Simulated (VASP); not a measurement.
# CaH12Cl2O6 (Antarcticite) (P321) in VASP: single point with PBE

Aim: the single point of CaH12Cl2O6 (Antarcticite) with PBE.

All numbers are computed with VASP 6.6.1; they aren't measurements. Logs are shortened: lines on timing, memory, paths and dates and some standing lists are left out, and cuts for length are marked.

## (1) The structure

The structure is trigonal, space group P321 (No. 150). The conventional cell has a = 7.876 Å, b = 7.876 Å, c = 3.954 Å, α = 90.00°, β = 90.00°, γ = 120.00°. Ca (site symmetry 32) is surrounded by 9 O at 2.45 to 2.60 Å. H (site symmetry 1) is surrounded by 1 O at 0.99 Å. Around H (site symmetry 1) lie 1 O at 0.98 Å. Cl (site symmetry 3) has 6 H at 2.19 to 2.27 Å as nearest neighbours. O (site symmetry 2) has 2 H at 0.99 Å as nearest neighbours. Around O (site symmetry 2) lie 2 H at 0.98 Å.

## (2) Single point, PBE

Contents of INCAR:

```
SYSTEM = CaH12Cl2O6
ALGO = Fast
EDIFF = 1E-6
ENCUT = 520
GGA = PE
ISIF = 2
ISMEAR = -1
LASPH = .True.
LCHARG = .False.
LREAL = Auto
LWAVE = .False.
NBANDS = 52
NELM = 100
PREC = Accurate
SIGMA = 0.02
```

Contents of KPOINTS:

```
k-points
0
Gamma
  3 3 5
  0 0 0
```

Contents of POSCAR:

```
CaH12Cl2O6
1.0
    7.8760000000      0.0000000000      0.0000000000
   -3.9380000000      6.8208160802      0.0000000000
    0.0000000000      0.0000000000      3.9540000000
Ca H Cl O
1 12 2 6
Direct
    0.0000000000      0.0000000000      0.0000000000
    0.7654298861      0.1137086670      0.5182199916
    0.8862913330      0.6517212192      0.5182199916
    0.3482787808      0.2345701139      0.5182199916
    0.1137086670      0.7654298861      0.4817800084
    0.6517212192      0.8862913330      0.4817800084
    0.2345701139      0.3482787808      0.4817800084
    0.4359200126      0.1003462200      0.0991638555
    0.8996537800      0.3355737925      0.0991638555
    0.6644262075      0.5640799874      0.0991638555
    0.1003462200      0.4359200126      0.9008361445
    0.3355737925      0.8996537800      0.9008361445
    0.5640799874      0.6644262075      0.9008361445
    0.6666666667      0.3333333333      0.4029826976
    0.3333333333      0.6666666667      0.5970173024
    0.7851820605      0.0000000000      0.5000000000
    0.0000000000      0.7851820605      0.5000000000
    0.2148179395      0.2148179395      0.5000000000
    0.3110347036      0.0000000000      0.0000000000
    0.0000000000      0.3110347036      0.0000000000
    0.6889652964      0.6889652964      0.0000000000
```

Potentials or basis: VASP PAW PBE potentials, release 64 (Ca_sv, H, Cl, O).

Launch:

```bash
> cat potpaw_PBE.64/Ca_sv/POTCAR potpaw_PBE.64/H/POTCAR potpaw_PBE.64/Cl/POTCAR potpaw_PBE.64/O/POTCAR > POTCAR
> mpirun -np 1 vasp_std > vasp.out
```

OUTCAR:

```text
SYSTEM = CaH12Cl2O6
   EDIFF = 1E-6
   ENCUT = 520
   GGA = PE
   ISIF = 2
   ISMEAR = -1
   LASPH = .True.
   LREAL = Auto
   NELM = 100
   PREC = Accurate

 ion  position               nearest neighbor table
   1  0.000  0.000  0.000-  20 2.45  21 2.45  19 2.45
   2  0.765  0.114  0.518-  16 0.99
   3  0.886  0.652  0.518-  17 0.99
   4  0.348  0.235  0.518-  18 0.99
   5  0.114  0.765  0.482-  17 0.99
   6  0.652  0.886  0.482-  16 0.99
   7  0.235  0.348  0.482-  18 0.99
   8  0.436  0.100  0.099-  19 0.98
   9  0.900  0.336  0.099-  20 0.98
  10  0.664  0.564  0.099-  21 0.98
  11  0.100  0.436  0.901-  20 0.98
  12  0.336  0.900  0.901-  19 0.98
  13  0.564  0.664  0.901-  21 0.98
  14  0.667  0.333  0.403-
  15  0.333  0.667  0.597-
  16  0.785  0.000  0.500-   6 0.99   2 0.99
  17  0.000  0.785  0.500-   3 0.99   5 0.99
  18  0.215  0.215  0.500-   7 0.99   4 0.99
  19  0.311  0.000  0.000-  12 0.98   8 0.98   1 2.45
  20  0.000  0.311  0.000-   9 0.98  11 0.98   1 2.45
  21  0.689  0.689  0.000-  10 0.98  13 0.98   1 2.45

  LATTYP: Found a hexagonal cell.
 ALAT       =     7.8760000000
 C/A-ratio  =     0.5020314881

  Lattice vectors:

 A1 = (   7.8760000000,   0.0000000000,   0.0000000000)
 A2 = (  -3.9380000000,   6.8208160802,   0.0000000000)
 A3 = (   0.0000000000,   0.0000000000,   3.9540000000)

Analysis of symmetry for initial positions (statically):
=====================================================================
 Subroutine PRICEL returns:
 Original cell was already a primitive cell.

 Routine SETGRP: Setting up the symmetry group for a
 hexagonal supercell.

 Subroutine GETGRP returns: Found  6 space group operations
 (whereof  6 operations were pure point group operations)
 out of a pool of 24 trial point group operations.

The static configuration has the point symmetry D_3 .

Analysis of symmetry for dynamics (positions and initial velocities):
=====================================================================
 Subroutine PRICEL returns:
 Original cell was already a primitive cell.

 Routine SETGRP: Setting up the symmetry group for a
 hexagonal supercell.

 Subroutine GETGRP returns: Found  6 space group operations
 (whereof  6 operations were pure point group operations)
 out of a pool of 24 trial point group operations.

The dynamic configuration has the point symmetry D_3 .

 Subroutine INISYM returns: Found  6 space group operations
 (whereof  6 operations are pure point group operations),
 and found     1 'primitive' translations

----------------------------------------------------------------------------------------

                                     Primitive cell

  volume of cell :     212.4118

  direct lattice vectors                    reciprocal lattice vectors
     7.876000000  0.000000000  0.000000000     0.126968004  0.073305011  0.000000000
    -3.938000000  6.820816080  0.000000000     0.000000000  0.146610023  0.000000000
     0.000000000  0.000000000  3.954000000     0.000000000  0.000000000  0.252908447

  length of vectors
     7.876000000  7.876000000  3.954000000     0.146610023  0.146610023  0.252908447

  position of ions in fractional coordinates (direct lattice)
     0.000000000  0.000000000  0.000000000
     0.765429886  0.113708667  0.518219992
     0.886291333  0.651721219  0.518219992
     0.348278781  0.234570114  0.518219992
     0.113708667  0.765429886  0.481780008
     0.651721219  0.886291333  0.481780008
[... 13 lines left out ...]
     0.000000000  0.311034704  0.000000000
     0.688965296  0.688965296  0.000000000

  ion indices of the primitive-cell ions
   primitive index   ion index
                 1           1
                 2           2
                 3           3
                 4           4
                 5           5
                 6           6
[... 13 lines left out ...]
                20          20
                21          21

----------------------------------------------------------------------------------------

 KPOINTS: k-points

Automatic generation of k-mesh.
 Grid dimensions read from file:
 generate k-points for:    3    3    5

 Generating k-lattice:

  Cartesian coordinates                     Fractional coordinates (reciprocal lattice)
     0.042322668  0.024435004  0.000000000     0.333333333  0.000000000  0.000000000
     0.000000000  0.048870008  0.000000000     0.000000000  0.333333333  0.000000000
     0.000000000  0.000000000  0.050581689     0.000000000  0.000000000  0.200000000

  Length of vectors
     0.048870008  0.048870008  0.050581689

  Shift w.r.t. Gamma in fractional coordinates (k-lattice)
     0.000000000  0.000000000  0.000000000

 Subroutine IBZKPT returns following result:
 ===========================================

 Found     11 irreducible k-points:

 Following reciprocal coordinates:
            Coordinates               Weight
  0.000000  0.000000  0.000000      1.000000
  0.333333  0.000000  0.000000      6.000000
  0.333333  0.333333  0.000000      2.000000
  0.000000  0.000000  0.200000      2.000000
  0.333333  0.000000  0.200000      6.000000
  0.000000  0.333333  0.200000      6.000000
  0.333333  0.333333  0.200000      4.000000
  0.000000  0.000000  0.400000      2.000000
  0.333333  0.000000  0.400000      6.000000
  0.000000  0.333333  0.400000      6.000000
  0.333333  0.333333  0.400000      4.000000
   k-points           NKPTS =     11   k-points in BZ     NKDIM =     11   number of bands    NBANDS=     52
   number of dos      NEDOS =    301   number of ions     NIONS =     21
   total plane-waves  NPLWV = 108000
   dimension x,y,z NGX =    60 NGY =   60 NGZ =   30
   dimension x,y,z NGXF=   120 NGYF=  120 NGZF=   60
   ions per type =               1  12   2   6
   NGX,Y,Z   is equivalent  to a cutoff of  12.66, 12.66, 12.61 a.u.
   NGXF,Y,Z  is equivalent  to a cutoff of  25.33, 25.33, 25.23 a.u.
 SYSTEM =  CaH12Cl2O6
   PREC   = accura    normal or accurate (medium, high low for compatibility)
   ISTART =      0    job   : 0-new  1-cont  2-samecut
   ICHARG =      2    charge: 1-file 2-atom 10-const
   ISPIN  =      1    spin polarized calculation?
   LNONCOLLINEAR =      F non collinear calculations
   LSORBIT =      F    spin-orbit coupling
   LASPH  =      T    aspherical Exc in radial PAW
   ENCUT  =  520.0 eV  38.22 Ry    6.18 a.u.  14.64 14.64  7.35*2*pi/ulx,y,z
   NELM   =    100;   NELMIN=  2; NELMDL= -5     # of ELM steps
   EDIFF  = 0.1E-05   stopping-criterion for ELM
   LREAL  =      T    real-space projection
   EDIFFG = 0.1E-04   stopping-criterion for IOM
   NSW    =      0    number of steps for IOM
   IBRION =     -1    ionic relax: 0-MD 1-quasi-New 2-CG
   NFREE  =      0    steps in history (QN), initial steepest desc. (CG)
   ISIF   =      2    stress and relaxation
   ISYM   =      2    0-nonsym 1-usesym 2-fastsym
   POTIM  = 0.5000    time-step for ionic-motion
   TEBEG  =    0.0;   TEEND  =   0.0 temperature during run
   PSTRESS=    0.0 pullay stress
   NELECT =      72.0000    total number of electrons
   NUPDOWN=      -1.0000    fix difference up-down
   EMIN   =  10.00;   EMAX   =-10.00  energy-range for DOS
   EFERMI =   0.00;   METHOD = LEGACY
   ISMEAR =    -1;   SIGMA  =   0.02  broadening in eV -4-tet -1-fermi 0-gaus
   EFERMI_NEDOS =   21; number of points for ismear=-14 and -15
   IALGO  =     68    algorithm
   IMIX   =      4    mixing-type and parameters
     AMIX     =   0.40;   BMIX     =  1.00
     AMIX_MAG =   1.60;   BMIX_MAG =  1.00
  volume/ion in A,a.u.               =      10.11        68.26
  Fermi-wavevector in a.u.,A,eV,Ry     =   1.141457  2.157040 17.727348  1.302923
  Thomas-Fermi vector in A             =   2.278157
   LORBIT       =      0    0 simple, 1 ext, 2 COOP (PROOUT), +10 PAW based schemes
   GGA     = PE    functional components
   LHFCALC =     F    Hartree Fock is set to
   AEXX    =    0.0000 exact exchange contribution
   IVDW    =     0    specifies the selected vdW correction
   LEPSILON=     F    determine dielectric tensor
   LRPA    =     F    only Hartree local field effects (RPA)
 non-spin polarized calculation
 RMM-DIIS sequential band-by-band and
  energy-cutoff  :      520.00
  volume of cell :      212.41
 maximum number of plane-waves:      5817
 NGX is ok and might be reduce to    60
   NGX = 29   NGY = 29   NGZ = 15

 number of electron      71.9999980 magnetization

 Free energy of the ion-electron system (eV)
  ---------------------------------------------------
  ext. energy  EPLUGINS =         0.00000000
  ---------------------------------------------------
  free energy    TOTEN  =      -101.75076954 eV

  energy without entropy =     -101.75076954  energy(sigma->0) =     -101.75076954

 E-fermi :  -0.8954     XC(G=0):  -8.2362

 val. band max:       -1.3587165947   @ k =   0.0000   0.0000   0.0000
 cond. band min:       3.6414300931   @ k =   0.0000   0.0000   0.0000
 fundamental gap:      5.0001466878
 Fermi energy:        -0.8953841375

 k-point     1 :       0.0000    0.0000    0.0000
  band No.  band energies     occupation
      1     -39.1675      2.00000
      2     -20.8054      2.00000
      3     -20.8054      2.00000
      4     -20.6515      2.00000
      5     -20.1490      2.00000
      6     -20.1490      2.00000
[... 40 lines left out ...]
     47       7.6753      0.00000
     48       7.9286      0.00000

 k-point     2 :       0.3333    0.0000    0.0000
  band No.  band energies     occupation
      1     -39.1675      2.00000
      2     -20.8193      2.00000
      3     -20.8087      2.00000
      4     -20.6343      2.00000
      5     -20.1467      2.00000
      6     -20.1351      2.00000
[... 40 lines left out ...]
     47       8.0151      0.00000
     48       8.1084      0.00000

 k-point     3 :       0.3333    0.3333    0.0000
  band No.  band energies     occupation
      1     -39.1675      2.00000
      2     -20.8181      2.00000
      3     -20.8181      2.00000
      4     -20.6263      2.00000
      5     -20.1369      2.00000
      6     -20.1369      2.00000
[... 397 lines left out ...]
     47       7.8684      0.00000
     48       8.0128      0.00000

 k-point    11 :       0.3333    0.3333    0.4000
  band No.  band energies     occupation
      1     -39.1627      2.00000
      2     -20.9108      2.00000
      3     -20.5733      2.00000
      4     -20.5610      2.00000
      5     -20.3505      2.00000
      6     -20.3343      2.00000
[... 40 lines left out ...]
     47       7.7097      0.00000
     48       8.4401      0.00000
 [bands above 48 left out]

------------------------ aborting loop because EDIFF is reached ----------------------------------------

  FORCE on cell =-STRESS in cart. coord.  units (eV):
  Direction    XX          YY          ZZ          XY          YZ          ZX
  --------------------------------------------------------------------------------------
  -------------------------------------------------------------------------------------
  Total        0.9765236      0.9765236      1.0717020      0.0000000      0.0000000      0.0000000
  in kB        7.3657101      7.3657101      8.0836207      0.0000000      0.0000000      0.0000000
  external PRESSURE =       7.6050136 kB  Pullay stress =       0.0000000 kB

 VOLUME and BASIS-vectors are now :
 -----------------------------------------------------------------------------
  energy-cutoff  :      520.00
  volume of cell :      212.41
      direct lattice vectors                 reciprocal lattice vectors
     7.876000000  0.000000000  0.000000000     0.126968004  0.073305011  0.000000000
    -3.938000000  6.820816080  0.000000000     0.000000000  0.146610023  0.000000000
     0.000000000  0.000000000  3.954000000     0.000000000  0.000000000  0.252908447

 POSITION                                       TOTAL-FORCE (eV/Angst)
 -----------------------------------------------------------------------------------
      0.00000      0.00000      0.00000         0.000000      0.000000      0.000000
      5.58074      0.77559      2.04904        -0.021686      0.079837      0.010964
      4.41395      4.44527      2.04904        -0.058298     -0.058699      0.010964
      1.81931      1.59996      2.04904         0.079984     -0.021138      0.010964
     -2.11869      5.22086      1.90496         0.079984      0.021138     -0.010964
      1.64274      6.04523      1.90496        -0.021686     -0.079837     -0.010964
[... 13 lines left out ...]
     -1.22485      2.12151      0.00000         0.017946     -0.031083      0.000000
      2.71315      4.69931      0.00000         0.017946      0.031083      0.000000
 -----------------------------------------------------------------------------------
    total drift:                                0.000001      0.000002     -0.000000

  FREE ENERGIE OF THE ION-ELECTRON SYSTEM (eV)
  ---------------------------------------------------
  free  energy   TOTEN  =      -101.7507695434 eV

  energy  without entropy=     -101.7507695434  energy(sigma->0) =     -101.75076954
```

Wall time 2.6 min (1 thread of AMD EPYC 9R45 (Zen 5), shared host); peak memory 0.34 GiB.

Results:

```
Free energy            : -101.7508 eV
Pressure               : 0.8 GPa
Largest force          : 0.089 eV/Å
Band gap on the k mesh : 5.00 eV, direct
```

Forces in eV/Å, atoms in the order of the input:
```
Ca   0.000  0.000  0.000
H   -0.022  0.080  0.011
H   -0.058 -0.059  0.011
H    0.080 -0.021  0.011
H    0.080  0.021 -0.011
H   -0.022 -0.080 -0.011
H   -0.058  0.059 -0.011
H    0.027  0.074  0.043
H   -0.078 -0.013  0.043
H    0.050 -0.060  0.043
H    0.050  0.060 -0.043
H    0.027 -0.074 -0.043
H   -0.078  0.013 -0.043
Cl   0.000  0.000  0.000
Cl   0.000  0.000  0.000
O    0.032  0.000  0.000
O   -0.016  0.028  0.000
O   -0.016 -0.028  0.000
O   -0.036  0.000  0.000
O    0.018 -0.031  0.000
O    0.018  0.031  0.000
```
